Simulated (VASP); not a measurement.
# BaPb3 (Pm-3m) in VASP: further runs

Aim: see how the results for BaPb3 move with the level of theory and the settings. Levels: PBEsol, LDA. Tasks: single point.

All numbers are computed with VASP 6.6.1; they aren't measurements. Logs are shortened: lines on timing, memory, paths and dates and some standing lists are left out, and cuts for length are marked.

### 1 The cell of the first run

The structure is cubic, space group Pm-3m (No. 221). Conventional cell: a = 5.181 Å, b = 5.181 Å, c = 5.181 Å, α = 90.00°, β = 90.00°, γ = 90.00°. Ba (site symmetry m-3m) is surrounded by 12 Pb at 3.66 Å. Around Pb (site symmetry 4/mmm) lie 4 Ba at 3.66 Å and 8 Pb at 3.66 Å.

The cell comes from a database or a generator and needn't be the stable form of this composition.

### 2 Single point, PBEsol (strained and moved within the space group)

Input file INCAR:

```
PREC = Accurate
ENCUT = 520
EDIFF = 1E-7
ISMEAR = 0
SIGMA = 0.1
LREAL = F
LASPH = T
NELM = 100
ALGO = Fast
ISIF = 2
LWAVE = F
LCHARG = F
GGA = PS
NBANDS = 34
```

Input file KPOINTS:

```
Automatic mesh
0
Gamma
  8 8 8
```

Input file POSCAR:

```
BaPb3
1.0
    5.1806017900      0.0000000000      0.0000000000
    0.0000000000      5.1806017900      0.0000000000
    0.0000000000      0.0000000000      5.1806017900
Ba Pb
1 3
Direct
    0.0000000000      0.0000000000      0.0000000000
    0.0000000000      0.5000000000      0.5000000000
    0.5000000000      0.0000000000      0.5000000000
    0.5000000000      0.5000000000      0.0000000000
```

Potentials or basis: VASP PAW PBE potentials, release 64 (Ba_sv, Pb_d).

Started as:

```sh
cat potpaw_PBE.64/Ba_sv/POTCAR potpaw_PBE.64/Pb_d/POTCAR > POTCAR
mpirun -np 1 vasp_std > vasp.out
```

OUTCAR:

```text
PREC = Accurate
   ENCUT = 520
   EDIFF = 1E-7
   ISMEAR = 0
   LREAL = F
   LASPH = T
   NELM = 100
   ISIF = 2
   GGA = PS

 ion  position               nearest neighbor table
   1  0.000  0.000  0.000-   2 3.66   3 3.66   4 3.66   2 3.66   3 3.66   2 3.66   4 3.66   2 3.66
                             3 3.66   4 3.66   3 3.66   4 3.66
   2  0.000  0.500  0.500-   1 3.66   3 3.66   4 3.66   1 3.66   4 3.66   1 3.66   3 3.66   1 3.66
                             3 3.66   4 3.66   4 3.66   3 3.66
   3  0.500  0.000  0.500-   1 3.66   2 3.66   4 3.66   1 3.66   4 3.66   2 3.66   4 3.66   4 3.66
                             1 3.66   2 3.66   1 3.66   2 3.66
   4  0.500  0.500  0.000-   1 3.66   2 3.66   3 3.66   2 3.66   3 3.66   1 3.66   3 3.66   3 3.66
                             1 3.66   2 3.66   2 3.66   1 3.66

  LATTYP: Found a simple cubic cell.
 ALAT       =     5.1806017900

  Lattice vectors:

 A1 = (   5.1806017900,   0.0000000000,   0.0000000000)
 A2 = (   0.0000000000,   5.1806017900,   0.0000000000)
 A3 = (   0.0000000000,   0.0000000000,   5.1806017900)

Analysis of symmetry for initial positions (statically):
=====================================================================
 Subroutine PRICEL returns:
 Original cell was already a primitive cell.

 Routine SETGRP: Setting up the symmetry group for a
 simple cubic supercell.

 Subroutine GETGRP returns: Found 48 space group operations
 (whereof 48 operations were pure point group operations)
 out of a pool of 48 trial point group operations.

The static configuration has the point symmetry O_h .

Analysis of symmetry for dynamics (positions and initial velocities):
=====================================================================
 Subroutine PRICEL returns:
 Original cell was already a primitive cell.

 Routine SETGRP: Setting up the symmetry group for a
 simple cubic supercell.

 Subroutine GETGRP returns: Found 48 space group operations
 (whereof 48 operations were pure point group operations)
 out of a pool of 48 trial point group operations.

The dynamic configuration has the point symmetry O_h .

 Subroutine INISYM returns: Found 48 space group operations
 (whereof 48 operations are pure point group operations),
 and found     1 'primitive' translations

----------------------------------------------------------------------------------------

                                     Primitive cell

  volume of cell :     139.0403

  direct lattice vectors                    reciprocal lattice vectors
     5.180601790  0.000000000  0.000000000     0.193027768  0.000000000  0.000000000
     0.000000000  5.180601790  0.000000000     0.000000000  0.193027768  0.000000000
     0.000000000  0.000000000  5.180601790     0.000000000  0.000000000  0.193027768

  length of vectors
     5.180601790  5.180601790  5.180601790     0.193027768  0.193027768  0.193027768

  position of ions in fractional coordinates (direct lattice)
     0.000000000  0.000000000  0.000000000
     0.000000000  0.500000000  0.500000000
     0.500000000  0.000000000  0.500000000
     0.500000000  0.500000000  0.000000000

  ion indices of the primitive-cell ions
   primitive index   ion index
                 1           1
                 2           2
                 3           3
                 4           4

----------------------------------------------------------------------------------------

 KPOINTS: Automatic mesh

Automatic generation of k-mesh.
 Grid dimensions read from file:
 generate k-points for:    8    8    8

 Generating k-lattice:

  Cartesian coordinates                     Fractional coordinates (reciprocal lattice)
     0.024128471  0.000000000  0.000000000     0.125000000  0.000000000  0.000000000
     0.000000000  0.024128471  0.000000000     0.000000000  0.125000000  0.000000000
     0.000000000  0.000000000  0.024128471     0.000000000  0.000000000  0.125000000

  Length of vectors
     0.024128471  0.024128471  0.024128471

  Shift w.r.t. Gamma in fractional coordinates (k-lattice)
     0.000000000  0.000000000  0.000000000

 Subroutine IBZKPT returns following result:
 ===========================================

 Found     35 irreducible k-points:

 Following reciprocal coordinates:
            Coordinates               Weight
  0.000000  0.000000  0.000000      1.000000
  0.125000  0.000000  0.000000      6.000000
  0.250000  0.000000  0.000000      6.000000
  0.375000  0.000000  0.000000      6.000000
  0.500000  0.000000  0.000000      3.000000
  0.125000  0.125000  0.000000     12.000000
[... 16 lines left out ...]
  0.375000  0.375000  0.125000     24.000000
  0.500000  0.375000  0.125000     24.000000
 [... further k-points ...]
   k-points           NKPTS =     35   k-points in BZ     NKDIM =     35   number of bands    NBANDS=     34
   number of dos      NEDOS =    301   number of ions     NIONS =      4
   total plane-waves  NPLWV =  64000
   dimension x,y,z NGX =    40 NGY =   40 NGZ =   40
   dimension x,y,z NGXF=    80 NGYF=   80 NGZF=   80
   ions per type =               1   3
   NGX,Y,Z   is equivalent  to a cutoff of  12.84, 12.84, 12.84 a.u.
   NGXF,Y,Z  is equivalent  to a cutoff of  25.67, 25.67, 25.67 a.u.
 SYSTEM =  unknown system
   PREC   = accura    normal or accurate (medium, high low for compatibility)
   ISTART =      0    job   : 0-new  1-cont  2-samecut
   ICHARG =      2    charge: 1-file 2-atom 10-const
   ISPIN  =      1    spin polarized calculation?
   LNONCOLLINEAR =      F non collinear calculations
   LSORBIT =      F    spin-orbit coupling
   LASPH  =      T    aspherical Exc in radial PAW
   ENCUT  =  520.0 eV  38.22 Ry    6.18 a.u.   9.63  9.63  9.63*2*pi/ulx,y,z
   NELM   =    100;   NELMIN=  2; NELMDL= -5     # of ELM steps
   EDIFF  = 0.1E-06   stopping-criterion for ELM
   LREAL  =      F    real-space projection
   EDIFFG = 0.1E-05   stopping-criterion for IOM
   NSW    =      0    number of steps for IOM
   IBRION =     -1    ionic relax: 0-MD 1-quasi-New 2-CG
   NFREE  =      0    steps in history (QN), initial steepest desc. (CG)
   ISIF   =      2    stress and relaxation
   ISYM   =      2    0-nonsym 1-usesym 2-fastsym
   POTIM  = 0.5000    time-step for ionic-motion
   TEBEG  =    0.0;   TEEND  =   0.0 temperature during run
   PSTRESS=    0.0 pullay stress
   NELECT =      52.0000    total number of electrons
   NUPDOWN=      -1.0000    fix difference up-down
   EMIN   =  10.00;   EMAX   =-10.00  energy-range for DOS
   EFERMI =   0.00;   METHOD = LEGACY
   ISMEAR =     0;   SIGMA  =   0.10  broadening in eV -4-tet -1-fermi 0-gaus
   EFERMI_NEDOS =   21; number of points for ismear=-14 and -15
   IALGO  =     68    algorithm
   IMIX   =      4    mixing-type and parameters
     AMIX     =   0.40;   BMIX     =  1.00
     AMIX_MAG =   1.60;   BMIX_MAG =  1.00
  volume/ion in A,a.u.               =      34.76       234.57
  Fermi-wavevector in a.u.,A,eV,Ry     =   1.179494  2.228920 18.928508  1.391206
  Thomas-Fermi vector in A             =   2.315804
   LORBIT       =      0    0 simple, 1 ext, 2 COOP (PROOUT), +10 PAW based schemes
   GGA     = PS    functional components
   LHFCALC =     F    Hartree Fock is set to
   AEXX    =    0.0000 exact exchange contribution
   IVDW    =     0    specifies the selected vdW correction
   LEPSILON=     F    determine dielectric tensor
   LRPA    =     F    only Hartree local field effects (RPA)
 non-spin polarized calculation
 RMM-DIIS sequential band-by-band and
 Gauss-broadening in eV      SIGMA  =   0.10
  energy-cutoff  :      520.00
  volume of cell :      139.04
 maximum number of plane-waves:      3840
 NGX is ok and might be reduce to    40
   NGX = 19   NGY = 19   NGZ = 19

 number of electron      51.9999986 magnetization

 Free energy of the ion-electron system (eV)
  ---------------------------------------------------
  ext. energy  EPLUGINS =         0.00000000
  ---------------------------------------------------
  free energy    TOTEN  =       -15.61081527 eV

  energy without entropy =      -15.60364417  energy(sigma->0) =      -15.60722972

 E-fermi :   5.1715     XC(G=0):  -9.6949

 val. band max:        5.1594565367   @ k =   0.2500   0.2500   0.0000
 cond. band min:       5.2587303690   @ k =   0.3750   0.2500   0.0000
 fundamental gap:      0.0992738324
 Fermi energy:         5.1714695955

 k-point     1 :       0.0000    0.0000    0.0000
  band No.  band energies     occupation
      1     -22.6155      2.00000
      2     -11.6844      2.00000
      3     -11.6844      2.00000
      4     -11.6844      2.00000
      5     -11.6692      2.00000
      6     -11.5832      2.00000
[... 26 lines left out ...]
     33       7.9722      0.00000
     34       8.0057      0.00000

 k-point     2 :       0.1250    0.0000    0.0000
  band No.  band energies     occupation
      1     -22.6150      2.00000
      2     -11.6827      2.00000
      3     -11.6754      2.00000
      4     -11.6754      2.00000
      5     -11.6644      2.00000
      6     -11.5826      2.00000
[... 26 lines left out ...]
     33       8.6163      0.00000
     34       8.6186      0.00000

 k-point     3 :       0.2500    0.0000    0.0000
  band No.  band energies     occupation
      1     -22.6138      2.00000
      2     -11.6786      2.00000
      3     -11.6515      2.00000
      4     -11.6501      2.00000
      5     -11.6501      2.00000
      6     -11.5808      2.00000
[... 26 lines left out ...]
     33       8.7199      0.00000
     34       9.1897      0.00000

 k-point     4 :       0.3750    0.0000    0.0000
  band No.  band energies     occupation
      1     -22.6125      2.00000
      2     -11.6742      2.00000
      3     -11.6359      2.00000
      4     -11.6144      2.00000
      5     -11.6144      2.00000
      6     -11.5774      2.00000
[... 26 lines left out ...]
     33       8.4434      0.00000
     34      10.6472      0.00000

 k-point     5 :       0.5000    0.0000    0.0000
  band No.  band energies     occupation
      1     -22.6120      2.00000
      2     -11.6723      2.00000
      3     -11.6279      2.00000
      4     -11.5912      2.00000
      5     -11.5912      2.00000
      6     -11.5733      2.00000
[... 621 lines left out ...]
 k-point    22 :       0.5000    0.2500    0.1250
  band No.  band energies     occupation
      1     -22.6105      2.00000
      2     -11.6387      2.00000
      3     -11.6115      2.00000
      4     -11.6089      2.00000
      5     -11.5942      2.00000
      6     -11.5759      2.00000
[... 26 lines left out ...]
     33       9.7256      0.00000
     34       9.7926      0.00000

 k-point    23 :       0.3750    0.3750    0.1250
  band No.  band energies     occupation
      1     -22.6100      2.00000
      2     -11.6278      2.00000
      3     -11.6160      2.00000
      4     -11.6062      2.00000
      5     -11.5948      2.00000
      6     -11.5923      2.00000
[... 26 lines left out ...]
     33       9.5424      0.00000
     34      10.2896      0.00000

 k-point    24 :       0.5000    0.3750    0.1250
  band No.  band energies     occupation
      1     -22.6096      2.00000
      2     -11.6160      2.00000
      3     -11.6142      2.00000
      4     -11.6077      2.00000
      5     -11.6057      2.00000
      6     -11.5688      2.00000
[... 26 lines left out ...]
     33       9.4903      0.00000
     34      10.2340      0.00000

 [... further k-points ...]

------------------------ aborting loop because EDIFF is reached ----------------------------------------

  FORCE on cell =-STRESS in cart. coord.  units (eV):
  Direction    XX          YY          ZZ          XY          YZ          ZX
  --------------------------------------------------------------------------------------
  -------------------------------------------------------------------------------------
  Total       -2.4229132     -2.4229132     -2.4229132     -0.0000000     -0.0000000      0.0000000
  in kB      -27.9195106    -27.9195106    -27.9195106     -0.0000000     -0.0000000      0.0000000
  external PRESSURE =     -27.9195106 kB  Pullay stress =       0.0000000 kB

 VOLUME and BASIS-vectors are now :
 -----------------------------------------------------------------------------
  energy-cutoff  :      520.00
  volume of cell :      139.04
      direct lattice vectors                 reciprocal lattice vectors
     5.180601790  0.000000000  0.000000000     0.193027768  0.000000000  0.000000000
     0.000000000  5.180601790  0.000000000     0.000000000  0.193027768  0.000000000
     0.000000000  0.000000000  5.180601790     0.000000000  0.000000000  0.193027768

 POSITION                                       TOTAL-FORCE (eV/Angst)
 -----------------------------------------------------------------------------------
      0.00000      0.00000      0.00000         0.000000      0.000000      0.000000
      0.00000      2.59030      2.59030         0.000000      0.000000      0.000000
      2.59030      0.00000      2.59030         0.000000      0.000000      0.000000
      2.59030      2.59030      0.00000         0.000000      0.000000      0.000000
 -----------------------------------------------------------------------------------
    total drift:                               -0.000000     -0.000000     -0.000000

  FREE ENERGIE OF THE ION-ELECTRON SYSTEM (eV)
  ---------------------------------------------------
  free  energy   TOTEN  =       -15.6108152675 eV

  energy  without entropy=      -15.6036441741  energy(sigma->0) =      -15.60722972
```

It took 3 min on 1 thread of Intel Xeon Platinum 8259CL at 2.50GHz (Skylake/Cascade Lake), shared host; peak memory 0.33 GiB.

What came out:

- Free energy: -15.6108 eV
- Pressure: -2.8 GPa
- Band gap on the k mesh: none (metal or under the smearing width)

Caveat: the PAW data sets were made with another functional, which shifts forces and pressure a little.

### 3 Single point, LDA (functional LDA, strained and moved within the space group)

Input file INCAR:

```
SYSTEM = BaPb3
  ALGO = Fast
  EDIFF = 1E-6
  ENCUT = 520
  ISIF = 2
  ISMEAR = 0
  LASPH = .True.
  LCHARG = .False.
  LREAL = .False.
  LWAVE = .False.
  NBANDS = 34
  NELM = 100
  PREC = Accurate
  SIGMA = 0.1
```

Input file KPOINTS:

```
k-points
0
Gamma
  8 8 8
  0 0 0
```

Input file POSCAR:

```
BaPb3
1.0
    4.9416799715      0.0000000000      0.0000000000
    0.0000000000      4.9416799715      0.0000000000
    0.0000000000      0.0000000000      4.9416799715
Ba Pb
1 3
Direct
    0.0000000000      0.0000000000      0.0000000000
    0.0000000000      0.5000000000      0.5000000000
    0.5000000000      0.0000000000      0.5000000000
    0.5000000000      0.5000000000      0.0000000000
```

Potentials or basis: VASP PAW LDA potentials, release 64 (Ba_sv, Pb_d).

Started as:

```sh
cat potpaw_LDA.64/Ba_sv/POTCAR potpaw_LDA.64/Pb_d/POTCAR > POTCAR
mpirun -np 1 vasp_std > vasp.out
```

Run time: 2.3 min. Hardware: 1 thread of Intel Xeon Platinum 8259CL at 2.50GHz (Skylake/Cascade Lake), shared host; peak memory 0.27 GiB.

Results (log left out):

```yaml
Free_energy: -16.7144 eV
Pressure: 1.0 GPa
Band_gap_on_the_k_mesh: none (metal or under the smearing width)
```

Levels at points of the mesh, in eV from the Fermi level:
```csv
k point,band 22,band 23,band 24,band 25,band 26,band 27,band 28,band 29,band 30,band 31
"(0.00, 0.00, 0.00)",-6.87,-2.02,-2.02,-2.02,1.82,1.82,1.82,2.51,2.51,2.99
"(0.50, 0.00, 0.00)",-6.62,-2.05,-2.05,-1.19,0.13,0.66,0.66,1.12,3.11,3.13
"(0.50, 0.50, 0.00)",-8.02,-3.47,-1.03,-0.81,-0.81,0.45,0.94,0.94,3.08,3.61
"(0.50, 0.50, 0.50)",-8.32,-4.18,-1.98,-1.98,-1.98,3.72,4.39,4.39,4.71,4.71
```

Spin-orbit coupling is left out, which matters for the levels of Ba, Pb.
